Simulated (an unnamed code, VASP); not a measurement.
# SnTe: VASP beside the unnamed code

One calculation is typed for both programs; each brings its own data sets. How far apart do they land? The cell is taken from a series of runs on this material, whose earlier steps may have relaxed, scaled, displaced or heated it; both programs get it as it stands.

Main program and level: unnamed code; plane waves, with VASP 6.6.1 beside it; PBEsol.

## Step 1: The structure

It takes space group I4/mmm (No. 139, tetragonal). Conventional cell: a = 4.442 Å, b = 4.442 Å, c = 6.540 Å, α = 90.00°, β = 90.00°, γ = 90.00°. Nearest to Sn lie 6 Te at 3.14 to 3.27 Å. Nearest to Te lie 6 Sn at 3.14 to 3.27 Å. Farther neighbours and most contacts between anions are not listed.

As a file:

```
Sn Te
1.0
     0.00000    3.14105    3.26990
     3.14105    0.00000    3.26990
     3.14105    3.14105    0.00000
Sn Te
1 1
Direct
  0.00000 0.00000 0.00000
  0.50000 0.50000 0.50000
```

## Step 2: VASP: zone-centre phonons, PBEsol

Second derivatives magnify differences that forces hide, and they need a tight electronic threshold.

Lines of VASP's logs that name or quote its potential files are left out.

Input file INCAR:

```
SYSTEM = SnTe
PREC = Accurate
ENCUT = 500
EDIFF = 1E-08
NELM = 120
ISMEAR = 0
SIGMA = 0.01
LREAL = .FALSE.
ALGO = Normal
GGA = PS
NBANDS = 16
LORBIT = 11
LWAVE = .FALSE.
LCHARG = .FALSE.
ISIF = 2
IBRION = 8
LASPH = .TRUE.
GGA_COMPAT = .FALSE.
EFERMI = MIDGAP
KPAR = 2
```

Input file POSCAR:

```
SnTe
1.0
    0.0000000000      3.1410450292      3.2698962926
    3.1410450292      0.0000000000      3.2698962926
    3.1410450292      3.1410450292      0.0000000000
Sn Te
1 1
Direct
    0.0000000000      0.0000000000      0.0000000000
    0.5000000000      0.5000000000      0.5000000000
```

Input file KPOINTS:

```
Automatic mesh
0
Gamma
12 12 12
0 0 0
```

The projector-augmented-wave data sets are Sn_d and Te (PBE family, release 64).

Run with:

```bash
mpirun -np 2 vasp_std
```

Numbers of over 12 decimals in the logs are rounded to 6 here.

The program printed:

```text
[banner, memory and clock lines left out]
running    2 mpi-ranks, on    1 nodes
 distrk:  each k-point on    1 cores,    2 groups
 distr:  one band on    1 cores,    1 groups

 POSCAR found type information on POSCAR SnTe
 POSCAR found :  2 types and       2 ions
|                                                                             |
|               ----> ADVICE to this user running VASP <----                  |
|                                                                             |
|     You enforced a specific xc type in the INCAR file but a different       |
|     [... a line on the potential file left out ...]
|     I HOPE YOU KNOW WHAT YOU ARE DOING!                                     |
|                                                                             |

 LDA part: xc-table for (Slater+PW92), standard interpolation
 POSCAR, INCAR and KPOINTS ok, starting setup
 FFT: planning ... GRIDC
 FFT: planning ... GRID_SOFT
 FFT: planning ... GRID
 WAVECAR not read
 entering main loop
       N       E                     dE             d eps       ncg     rms          rms(c)
DAV:   1     0.119982663106E+03    0.11998E+03   -0.93517E+03  5248   0.137E+03
DAV:   2     0.157110719569E+01   -0.11841E+03   -0.11578E+03  5640   0.337E+02
DAV:   3    -0.810397553737E+01   -0.96751E+01   -0.96330E+01  6544   0.866E+01
DAV:   4    -0.835908465303E+01   -0.25511E+00   -0.25505E+00  6424   0.154E+01
DAV:   5    -0.837039873761E+01   -0.11314E-01   -0.11314E-01  7832   0.297E+00    0.440E+00
DAV:   6    -0.830650541565E+01    0.63893E-01   -0.14767E-01  7352   0.295E+00    0.275E+00
DAV:   7    -0.830401414156E+01    0.24913E-02   -0.49149E-02  6680   0.133E+00    0.775E-01
DAV:   8    -0.830363742059E+01    0.37672E-03   -0.67481E-03  6672   0.711E-01    0.145E-01
DAV:   9    -0.830368747278E+01   -0.50052E-04   -0.62085E-04  7304   0.223E-01    0.309E-02
DAV:  10    -0.830367350539E+01    0.13967E-04   -0.66848E-05  6816   0.726E-02    0.218E-02
DAV:  11    -0.830367335712E+01    0.14827E-06   -0.29831E-05  7024   0.445E-02    0.239E-02
DAV:  12    -0.830367323679E+01    0.12032E-06   -0.20669E-06  6248   0.991E-03    0.126E-02
DAV:  13    -0.830367309326E+01    0.14354E-06   -0.84836E-08  7264   0.219E-03    0.808E-03
DAV:  14    -0.830367300442E+01    0.88838E-07   -0.22317E-07  7048   0.515E-03    0.103E-03
DAV:  15    -0.830367297881E+01    0.25609E-07   -0.19555E-08  5664   0.700E-04    0.569E-04
DAV:  16    -0.830367299302E+01   -0.14213E-07   -0.74006E-10  3536   0.359E-04    0.172E-04
DAV:  17    -0.830367300256E+01   -0.95365E-08   -0.53685E-10  3360   0.325E-04
   1 F= -.83036730E+01 E0= -.83036730E+01  d E =-.247608E-24
 Linear response reoptimize wavefunctions to high precision
DAV:   1    -0.830367300340E+01   -0.83355E-09   -0.61300E-11  3552   0.652E-05
DAV:   2    -0.830367300341E+01   -0.15461E-10   -0.11701E-11  3312   0.374E-05
 Linear response DOF=           4
 Linear response progress:
  Degree of freedom:   1/  4
       N       E                     dE             d eps       ncg     rms          rms(c)
RMM:   1    -0.215871095653E+00   -0.21587E+00    0.26599E-01 10872   0.102E+01
RMM:   2    -0.220905202854E+00   -0.50341E-02   -0.12316E-02 15812   0.872E-01    0.838E-02
RMM:   3    -0.220709091205E+00    0.19611E-03   -0.97374E-04 17583   0.248E-01    0.453E-02
RMM:   4    -0.220378691462E+00    0.33040E-03   -0.93068E-05 17481   0.765E-02    0.832E-03
RMM:   5    -0.220368741502E+00    0.99500E-05   -0.81669E-06 17945   0.232E-02    0.377E-03
RMM:   6    -0.220374477007E+00   -0.57355E-05   -0.13016E-06 17770   0.810E-03    0.134E-03
RMM:   7    -0.220374504942E+00   -0.27935E-07   -0.31062E-07 18183   0.312E-03    0.783E-04
RMM:   8    -0.220372046077E+00    0.24589E-05    0.19389E-07 17753   0.136E-03    0.186E-04
RMM:   9    -0.220371830476E+00    0.21560E-06    0.29172E-07 18688   0.617E-04    0.214E-04
RMM:  10    -0.220371663627E+00    0.16685E-06    0.32628E-07 18723   0.299E-04    0.183E-04
RMM:  11    -0.220371699724E+00   -0.36098E-07    0.33578E-07 19267   0.154E-04    0.322E-04
RMM:  12    -0.220371367735E+00    0.33199E-06    0.16885E-07 17625   0.101E-04    0.940E-05
RMM:  13    -0.220371241724E+00    0.12601E-06    0.86188E-08 18487   0.586E-05    0.102E-05
RMM:  14    -0.220371205819E+00    0.35905E-07    0.39733E-08 19224   0.343E-05    0.571E-06
RMM:  15    -0.220371161537E+00    0.44283E-07    0.21323E-08 17364   0.244E-05    0.102E-05
RMM:  16    -0.220371167894E+00   -0.63575E-08    0.73966E-09 15727   0.184E-05    0.200E-06
 first order change of Fermi-energy   0.18820E-03
 force on displaced ion       1 direction 1 :  -0.097   0.000   0.000
 Linear response progress:
  Degree of freedom:   2/  4
       N       E                     dE             d eps       ncg     rms          rms(c)
RMM:   1    -0.215454231320E+00   -0.21545E+00    0.29258E-01  6309   0.104E+01
RMM:   2    -0.220640444877E+00   -0.51862E-02   -0.11888E-02  9150   0.857E-01    0.621E-02
RMM:   3    -0.220559455623E+00    0.80989E-04   -0.95428E-04 10072   0.242E-01    0.322E-02
RMM:   4    -0.220343321935E+00    0.21613E-03   -0.76169E-05 10218   0.698E-02    0.985E-03
RMM:   5    -0.220307905052E+00    0.35417E-04   -0.81774E-06 10336   0.222E-02    0.380E-03
RMM:   6    -0.220307845184E+00    0.59868E-07   -0.11039E-06 10389   0.739E-03    0.159E-03
RMM:   7    -0.220310099757E+00   -0.22546E-05   -0.28553E-07 10538   0.284E-03    0.468E-04
RMM:   8    -0.220306700745E+00    0.33990E-05    0.50567E-08 10111   0.127E-03    0.140E-04
RMM:   9    -0.220307160069E+00   -0.45932E-06    0.30468E-07 10755   0.529E-04    0.106E-04
RMM:  10    -0.220307109286E+00    0.50783E-07    0.22420E-07 10810   0.248E-04    0.758E-05
RMM:  11    -0.220306524442E+00    0.58484E-06    0.19104E-07 10212   0.150E-04    0.126E-04
RMM:  12    -0.220306734444E+00   -0.21000E-06    0.10173E-07  9802   0.859E-05    0.619E-05
RMM:  13    -0.220306662265E+00    0.72179E-07    0.49848E-08 10428   0.461E-05    0.327E-05
RMM:  14    -0.220306623385E+00    0.38880E-07    0.33081E-08 10715   0.283E-05    0.209E-05
RMM:  15    -0.220306539716E+00    0.83668E-07    0.10117E-08  9811   0.226E-05    0.114E-05
RMM:  16    -0.220306562763E+00   -0.23047E-07    0.86717E-09  9517   0.163E-05    0.686E-07
RMM:  17    -0.220306560068E+00    0.26947E-08    0.25472E-09  6255   0.135E-05    0.181E-07
 first order change of Fermi-energy  -0.11800E-03
 force on displaced ion       1 direction 3 :   0.000   0.000   0.664
 Linear response progress:
  Degree of freedom:   3/  4
       N       E                     dE             d eps       ncg     rms          rms(c)
RMM:   1    -0.470797253726E-01   -0.47080E-01    0.69497E-02 19209   0.864E-01
RMM:   2    -0.477310130832E-01   -0.65129E-03   -0.19783E-03 16868   0.213E-01    0.647E-02
RMM:   3    -0.479154078270E-01   -0.18439E-03   -0.15599E-04 17144   0.603E-02    0.492E-02
RMM:   4    -0.481966001532E-01   -0.28119E-03   -0.25228E-05 16892   0.314E-02    0.579E-03
RMM:   5    -0.482054345823E-01   -0.88344E-05   -0.10362E-06 17423   0.744E-03    0.317E-03
RMM:   6    -0.482024911941E-01    0.29434E-05   -0.95132E-08 16953   0.214E-03    0.634E-04
RMM:   7    -0.482023515114E-01    0.13968E-06   -0.16937E-08 17274   0.480E-04    0.134E-04
RMM:   8    -0.482023311322E-01    0.20379E-07   -0.82998E-08 17234   0.169E-04    0.261E-05
RMM:   9    -0.482021739919E-01    0.15714E-06    0.30919E-07 18078   0.538E-05    0.206E-05
RMM:  10    -0.482022654648E-01   -0.91473E-07    0.37218E-08 17983   0.189E-05    0.343E-06
RMM:  11    -0.482022451449E-01    0.20320E-07    0.47650E-08 17377   0.103E-05    0.119E-06
RMM:  12    -0.482022447784E-01    0.36650E-09   -0.37537E-08 14161   0.612E-06    0.281E-07
 first order change of Fermi-energy  -0.28115E-03
 force on displaced ion       2 direction 1 :  -0.103   0.000   0.000
 Linear response progress:
  Degree of freedom:   4/  4
       N       E                     dE             d eps       ncg     rms          rms(c)
RMM:   1    -0.472346891074E-01   -0.47235E-01    0.64693E-02 11039   0.809E-01
RMM:   2    -0.477780089351E-01   -0.54332E-03   -0.19267E-03  9765   0.203E-01    0.480E-02
RMM:   3    -0.479534218077E-01   -0.17541E-03   -0.15937E-04  9891   0.577E-02    0.381E-02
RMM:   4    -0.481928493426E-01   -0.23943E-03   -0.22711E-05  9867   0.271E-02    0.574E-03
RMM:   5    -0.482135704649E-01   -0.20721E-04   -0.10083E-06 10173   0.663E-03    0.288E-03
RMM:   6    -0.482072335908E-01    0.63369E-05   -0.10450E-07  9786   0.191E-03    0.529E-04
RMM:   7    -0.482075025814E-01   -0.26899E-06   -0.23126E-08 10122   0.459E-04    0.147E-04
RMM:   8    -0.482071763339E-01    0.32625E-06   -0.63260E-08 10192   0.146E-04    0.276E-05
RMM:   9    -0.482070944624E-01    0.81872E-07    0.47110E-07 10849   0.413E-05    0.119E-05
RMM:  10    -0.482071254131E-01   -0.30951E-07   -0.18137E-09 10193   0.127E-05    0.318E-06
RMM:  11    -0.482071377645E-01   -0.12351E-07    0.40201E-08  9494   0.722E-06    0.211E-06
RMM:  12    -0.482071366577E-01    0.11068E-08   -0.10456E-08  6055   0.541E-06    0.414E-07
 first order change of Fermi-energy   0.23079E-03
 force on displaced ion       2 direction 3 :   0.000   0.000   0.655
 Linear response finished
```

From OUTCAR (step 2):

```text
ion  position               nearest neighbor table
   1  0.000  0.000  0.000-   2 3.14   2 3.14   2 3.14   2 3.14   2 3.27   2 3.27
   2  0.500  0.500  0.500-   1 3.14   1 3.14   1 3.14   1 3.14   1 3.27   1 3.27

  LATTYP: Found a body centered tetragonal cell.
 ALAT       =     4.4421084803
 C/A-ratio  =     1.4722271224

 Subroutine GETGRP returns: Found 16 space group operations
 (whereof 16 operations were pure point group operations)

The static configuration has the point symmetry D_4h.

 Found    163 irreducible k-points:

   k-points           NKPTS =    163   k-points in BZ     NKDIM =    163   number of bands    NBANDS=     16

   dimension x,y,z NGX =    36 NGY =   36 NGZ =   32
   dimension x,y,z NGXF=    72 NGYF=   72 NGZF=   64

   ENCUT  =  500.0 eV  36.75 Ry    6.06 a.u.   8.27  8.27  8.10*2*pi/ulx,y,z

   NELECT =      20.0000    total number of electrons

 k-points in reciprocal lattice and weights: Automatic mesh
   0.00000000  0.00000000  0.00000000       0.001
   0.08333333  0.00000000  0.00000000       0.005
   0.16666667  0.00000000  0.00000000       0.005
   0.25000000 -0.00000000  0.00000000       0.005
   0.33333333  0.00000000  0.00000000       0.005
   0.41666667  0.00000000  0.00000000       0.005
   0.50000000 -0.00000000  0.00000000       0.002
   0.08333333  0.08333333  0.00000000       0.001
   0.16666667  0.08333333  0.00000000       0.005
[...]
-0.33333333  0.16666667  0.50000000       0.002
  -0.25000000  0.25000000  0.50000000       0.001

 average (electrostatic) potential at core
       1-100.7865       2 -88.0001

  Total        0.0077323      0.0077323     -1.7163000      0.0000000      0.0000000      0.0000000
  in kB        0.1920033      0.1920033    -42.6178461      0.0000000      0.0000000      0.0000000
  external PRESSURE =     -14.0779465 kB  Pullay stress =       0.0000000 kB

  energy-cutoff  :      500.00
  volume of cell :       64.52
      direct lattice vectors                 reciprocal lattice vectors
     0.000000000  3.141045029  3.269896293    -0.159182691  0.159182691  0.152910048
     3.141045029  0.000000000  3.269896293     0.159182691 -0.159182691  0.152910048
     3.141045029  3.141045029  0.000000000     0.159182691  0.159182691 -0.152910048

 POSITION                                       TOTAL-FORCE (eV/Angst)
 -----------------------------------------------------------------------------------
      0.00000      0.00000      0.00000         0.000000      0.000000     -0.000000
      3.14105      3.14105      3.26990        -0.000000     -0.000000      0.000000
 -----------------------------------------------------------------------------------
    total drift:                               -0.000000      0.000000      0.000000

 Eigenvectors and eigenvalues of the dynamical matrix
 ----------------------------------------------------

   1 f  =    0.629848 THz     3.957453 2PiTHz   21.009475 cm-1     2.604842 meV
             X         Y         Z           dx          dy          dz
      0.000000  0.000000  0.000000     0.707517   -0.047672    0.000000
      3.141045  3.141045  3.269896    -0.703492    0.047400    0.000000

   2 f  =    0.629848 THz     3.957453 2PiTHz   21.009475 cm-1     2.604842 meV
             X         Y         Z           dx          dy          dz
      0.000000  0.000000  0.000000     0.047672    0.707517   -0.000000
      3.141045  3.141045  3.269896    -0.047400   -0.703492   -0.000000

   3 f  =    0.005268 THz     0.033098 2PiTHz    0.175712 cm-1     0.021786 meV
             X         Y         Z           dx          dy          dz
      0.000000  0.000000  0.000000     0.000000   -0.000000   -0.691884
      3.141045  3.141045  3.269896     0.000000   -0.000000   -0.722009

   4 f/i=    0.009573 THz     0.060149 2PiTHz    0.319320 cm-1     0.039591 meV
             X         Y         Z           dx          dy          dz
      0.000000  0.000000  0.000000     0.651438    0.269770   -0.000000
      3.141045  3.141045  3.269896     0.655165    0.271313   -0.000000

   5 f/i=    0.009573 THz     0.060149 2PiTHz    0.319320 cm-1     0.039591 meV
             X         Y         Z           dx          dy          dz
      0.000000  0.000000  0.000000    -0.269770    0.651438   -0.000000
      3.141045  3.141045  3.269896    -0.271313    0.655165   -0.000000

   6 f/i=    1.619201 THz    10.173737 2PiTHz   54.010718 cm-1     6.696473 meV
             X         Y         Z           dx          dy          dz
      0.000000  0.000000  0.000000    -0.000000    0.000000   -0.722009
      3.141045  3.141045  3.269896    -0.000000    0.000000    0.691884

 ELASTIC MODULI CONTR FROM IONIC RELAXATION (kBar)
 Direction    XX          YY          ZZ          XY          YZ          ZX
 --------------------------------------------------------------------------------
 XX           0.0000      0.0000      0.0000      0.0000      0.0000      0.0000
 YY           0.0000      0.0000      0.0000      0.0000      0.0000      0.0000
 ZZ           0.0000      0.0000      0.0000      0.0000      0.0000      0.0000
 XY           0.0000      0.0000      0.0000      0.0000      0.0000      0.0000
 YZ           0.0000      0.0000      0.0000      0.0000      0.0000      0.0000
 ZX           0.0000      0.0000      0.0000      0.0000      0.0000      0.0000
 --------------------------------------------------------------------------------
```

(Part 1 of 2 ends here.)

[Lines on the potential files, build, host, timing and source positions are cut from VASP's logs without a mark.]

[Logs are printed without paths, hosts, clocks, repeated set-up lines and the standing remarks that a program may print on its own settings, such as how far it seeks lower states.]

[Hosts, paths, dates, database ids (printed as entryN), source tags and the programs' standing remarks are cut or masked in the printed files.]

[VASP runs that did not converge can be left out without a line of their own.]
